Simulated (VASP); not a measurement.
# ScCu (Fm-3m) in VASP: elastic constants with r2SCAN

Aim: the elastic constants of ScCu with r2SCAN.

Program: VASP 6.6.1. These are calculated values, not measurements. Logs are shortened: lines on timing, memory, paths and dates and some standing lists are left out, and cuts for length are marked.

## Step 1: The structure

Symmetry: Fm-3m, No. 225, cubic system. Conventional cell: a = 4.977 Å, b = 4.977 Å, c = 4.977 Å, α = 90.00°, β = 90.00°, γ = 90.00°. Sc (site symmetry m-3m) is surrounded by 6 Cu at 2.49 Å. Cu (site symmetry m-3m) has 6 Sc at 2.49 Å as nearest neighbours.

The cell was built by a generator and needn't be a form met in nature.

## Step 2: Elastic constants, r2SCAN

The input, POSCAR:

```
ScCu
1.0
    0.0000000000      2.4885374400      2.4885374400
    2.4885374400      0.0000000000      2.4885374400
    2.4885374400      2.4885374400      0.0000000000
Sc Cu
1 1
Direct
    0.0000000000      0.0000000000      0.0000000000
    0.5000000000      0.5000000000      0.5000000000
```

The input, INCAR.step1:

```
SYSTEM = ScCu
  ALGO = Normal
  EDIFF = 1E-8
  EDIFFG = -0.002
  ENCUT = 600
  IBRION = 2
  ISIF = 3
  ISMEAR = 1
  LASPH = .True.
  LCHARG = .False.
  LMIXTAU = .True.
  LREAL = .False.
  LWAVE = .False.
  METAGGA = R2SCAN
  NELM = 100
  NSW = 40
  PREC = Accurate
  SIGMA = 0.1
```

The input, INCAR.step2:

```
SYSTEM = ScCu
  ALGO = Normal
  EDIFF = 1E-8
  ENCUT = 600
  IBRION = 6
  ISIF = 3
  ISMEAR = 1
  LASPH = .True.
  LCHARG = .False.
  LMIXTAU = .True.
  LREAL = .False.
  LWAVE = .False.
  METAGGA = R2SCAN
  NELM = 100
  NFREE = 2
  NSW = 1
  POTIM = 0.015
  PREC = Accurate
  SIGMA = 0.1
```

The input, KPOINTS:

```
k-points
0
Gamma
  7 7 7
  0 0 0
```

Potentials or basis: VASP PAW PBE potentials, release 64 (Sc_sv, Cu).

Started as:

```console
> cat potpaw_PBE.64/Sc_sv/POTCAR potpaw_PBE.64/Cu/POTCAR > POTCAR
> cp INCAR.step1 INCAR
> mpirun -np 1 vasp_std > vasp.out
> cp CONTCAR POSCAR
> cp INCAR.step2 INCAR
> mpirun -np 1 vasp_std > vasp.out
```

OUTCAR:

```text
SYSTEM = ScCu
   EDIFF = 1E-8
   ENCUT = 600
   IBRION = 6
   ISIF = 3
   ISMEAR = 1
   LASPH = .True.
   LREAL = .False.
   METAGGA = R2SCAN
   NELM = 100
   NFREE = 2
   NSW = 1
   POTIM = 0.015
   PREC = Accurate

 ion  position               nearest neighbor table
   1  0.000  0.000  0.000-   2 2.68   2 2.68   2 2.68   2 2.68   2 2.68   2 2.68
   2  0.500  0.500  0.500-   1 2.68   1 2.68   1 2.68   1 2.68   1 2.68   1 2.68

  LATTYP: Found a face centered cubic cell.
 ALAT       =     5.3512638451

  Lattice vectors:

 A1 = (   0.0000000000,   2.6756319226,   2.6756319226)
 A2 = (   2.6756319226,   0.0000000000,   2.6756319226)
 A3 = (   2.6756319226,   2.6756319226,   0.0000000000)

Analysis of symmetry for initial positions (statically):
=====================================================================
 Subroutine PRICEL returns:
 Original cell was already a primitive cell.

 Routine SETGRP: Setting up the symmetry group for a
 face centered cubic supercell.

 Subroutine GETGRP returns: Found 48 space group operations
 (whereof 48 operations were pure point group operations)
 out of a pool of 48 trial point group operations.

The static configuration has the point symmetry O_h .

Analysis of symmetry for dynamics (positions and initial velocities):
=====================================================================
 Subroutine PRICEL returns:
 Original cell was already a primitive cell.

 Routine SETGRP: Setting up the symmetry group for a
 face centered cubic supercell.

 Subroutine GETGRP returns: Found 48 space group operations
 (whereof 48 operations were pure point group operations)
 out of a pool of 48 trial point group operations.

The dynamic configuration has the point symmetry O_h .

 Subroutine INISYM returns: Found 48 space group operations
 (whereof 48 operations are pure point group operations),
 and found     1 'primitive' translations

[... 352 lines left out ...]
     11       6.5290     -0.00000
     12       6.5290     -0.00000
     13       6.5291     -0.00000
     14       7.3447      0.00000
[... 401 lines left out ...]
      2     -25.0942      2.00000
      3     -25.0285      2.00000
      4     -25.0187      2.00000
      5       0.5607      2.00000
      6       1.0529      2.00000
      7       1.1187      2.00000
      8       1.1402      2.00000
      9       1.3516      2.00000
     10       2.1346      2.00000
     11       2.5750      2.00000
     12       4.9196     -0.00094
     13       5.2237     -0.00000
     14       7.3268      0.00000
     15       7.4978      0.00000

 [... further k-points ...]
[... 5 lines left out ...]
  --------------------------------------------------------------------------------------
  -------------------------------------------------------------------------------------
  Total        0.0172155      0.0117187      0.0117187     -0.0000000     -0.0000000      0.0000000
  in kB        0.7199823      0.4900967      0.4900967     -0.0000000     -0.0000000      0.0000000
  external PRESSURE =       0.5667253 kB  Pullay stress =       0.0000000 kB
[... 17 lines left out ...]
  FREE ENERGIE OF THE ION-ELECTRON SYSTEM (eV)
  ---------------------------------------------------
  free  energy   TOTEN  =       -22.0838926504 eV

  energy  without entropy=      -22.0863084580  energy(sigma->0) =      -22.08469792

 INTERNAL STRAIN TENSORS FROM STRAINED CELLS
 ============================================

 INTERNAL STRAIN TENSOR FOR ION    1 for displacements in x,y,z  (eV/Angst):
          X           Y           Z          XY          YZ          ZX
  --------------------------------------------------------------------------------
  x     0.00000     0.00000     0.00000    -0.00000     0.00000     0.00000
  y     0.00000     0.00000    -0.00000     0.00000    -0.00000     0.00000
  z    -0.00000    -0.00000    -0.00000     0.00000    -0.00000    -0.00000

 INTERNAL STRAIN TENSORS FROM DISPLACED ATOMS
 ============================================

 INTERNAL STRAIN TENSOR FOR ION    1 for displacements in x,y,z  (eV/Angst):
          X           Y           Z          XY          YZ          ZX
  --------------------------------------------------------------------------------
  x     0.00000     0.00000     0.00000     0.00000     0.00000     0.00000
  y     0.00000     0.00000     0.00000     0.00000     0.00000     0.00000
  z     0.00000     0.00000     0.00000     0.00000     0.00000     0.00000

 INTERNAL STRAIN TENSOR FOR ION    2 for displacements in x,y,z  (eV/Angst):
          X           Y           Z          XY          YZ          ZX
  --------------------------------------------------------------------------------
  x     0.00000     0.00000     0.00000     0.00000     0.00000     0.00000
  y     0.00000     0.00000     0.00000     0.00000     0.00000     0.00000
  z     0.00000     0.00000     0.00000     0.00000     0.00000     0.00000

 Eigenvectors and eigenvalues of the dynamical matrix
 ----------------------------------------------------

   1 f  =    5.929681 THz    37.257284 2PiTHz  197.792867 cm-1    24.523179 meV
             X         Y         Z           dx          dy          dz
      0.000000  0.000000  0.000000    -0.763602    0.000000    0.000000
      2.675632  2.675632  2.675632     0.645687    0.000000    0.000000
[... 21 lines left out ...]
   6 f/i=    0.015512 THz     0.097465 2PiTHz    0.517424 cm-1     0.064152 meV
             X         Y         Z           dx          dy          dz
      0.000000  0.000000  0.000000    -0.645687    0.000000    0.000000
      2.675632  2.675632  2.675632    -0.763602    0.000000    0.000000

--------------------------------------------------------------------------------------------------------

 ELASTIC MODULI CONTR FROM IONIC RELAXATION (kBar)
 Direction    XX          YY          ZZ          XY          YZ          ZX
 --------------------------------------------------------------------------------
 XX           0.0000      0.0000      0.0000      0.0000      0.0000      0.0000
 YY           0.0000      0.0000      0.0000      0.0000      0.0000      0.0000
 ZZ           0.0000      0.0000      0.0000      0.0000      0.0000      0.0000
 XY           0.0000      0.0000      0.0000      0.0000      0.0000      0.0000
 YZ           0.0000      0.0000      0.0000      0.0000      0.0000      0.0000
 ZX           0.0000      0.0000      0.0000      0.0000      0.0000      0.0000
 --------------------------------------------------------------------------------

 TOTAL ELASTIC MODULI (kBar)
 Direction    XX          YY          ZZ          XY          YZ          ZX
 --------------------------------------------------------------------------------
 XX        1989.3427    178.1414    178.1414     -0.0000      0.0000     -0.0000
 YY         178.1414   1989.3427    178.1414     -0.0000     -0.0000     -0.0000
 ZZ         178.1414    178.1414   1989.3427      0.0000      0.0000     -0.0000
 XY          -0.0000     -0.0000      0.0000    133.9936      0.0000      0.0000
 YZ           0.0000     -0.0000      0.0000      0.0000    133.9936      0.0000
 ZX          -0.0000     -0.0000     -0.0000      0.0000      0.0000    133.9936
 --------------------------------------------------------------------------------
```

It took 35 min on 1 thread of Intel Xeon Platinum 8488C (Sapphire Rapids), shared host; peak memory 0.27 GiB.

What came out:

| Item | Value |
| --- | --- |
| Relaxed volume | 19.15 Å³/atom |
| Relaxed cell | a = 3.784 Å, b = 3.784 Å, c = 3.784 Å, α = 60.00°, β = 60.00°, γ = 60.00° |
| Space group after relaxing (to 0.05 Å) | Fm-3m (No. 225) |
| Elastic constants C11, C12, C44 | 199, 18, 13 GPa |
| Voigt bulk modulus | 78 GPa |
| Highest phonon frequency at Γ, LO-TO splitting left out | 198 cm⁻¹ |

Step by step:
```tsv
step	energy change (eV)	largest force (eV/Å)	pressure (GPa)	volume (Å³)
1	0.0000	0.0000	26.42	30.82
2	-0.3724	0.0000	-7.84	43.61
3	-0.5166	0.0000	0.01	38.31
```

Final structure:
```xyz
2
Lattice="0.0000 2.6756 2.6756 2.6756 0.0000 2.6756 2.6756 2.6756 0.0000" Properties=species:S:1:pos:R:3 pbc="T T T"
Sc    0.0000    0.0000    0.0000
Cu    2.6756    2.6756    2.6756
```

Phonon frequencies in cm⁻¹ (negative: imaginary):
| q point | frequencies |
| --- | --- |
| (0.000, 0.000, 0.000) | -1 -1 -1 198 198 198 |

Elastic tensor in Voigt notation (GPa, in the Cartesian axes of the cell as first typed):
```
199  18  18   0   0   0
 18 199  18   0   0   0
 18  18 199   0   0   0
  0   0   0  13   0   0
  0   0   0   0  13   0
  0   0   0   0   0  13
```

Clamped-ion elastic tensor (GPa):
```
199  18  18   0   0   0
 18 199  18   0   0   0
 18  18 199   0   0   0
  0   0   0  13   0   0
  0   0   0   0  13   0
  0   0   0   0   0  13
```

Caveat: the volume moved by over 15 % at a fixed basis, so the end points are rough; the PAW data sets were made with another functional, which shifts forces and pressure a little.
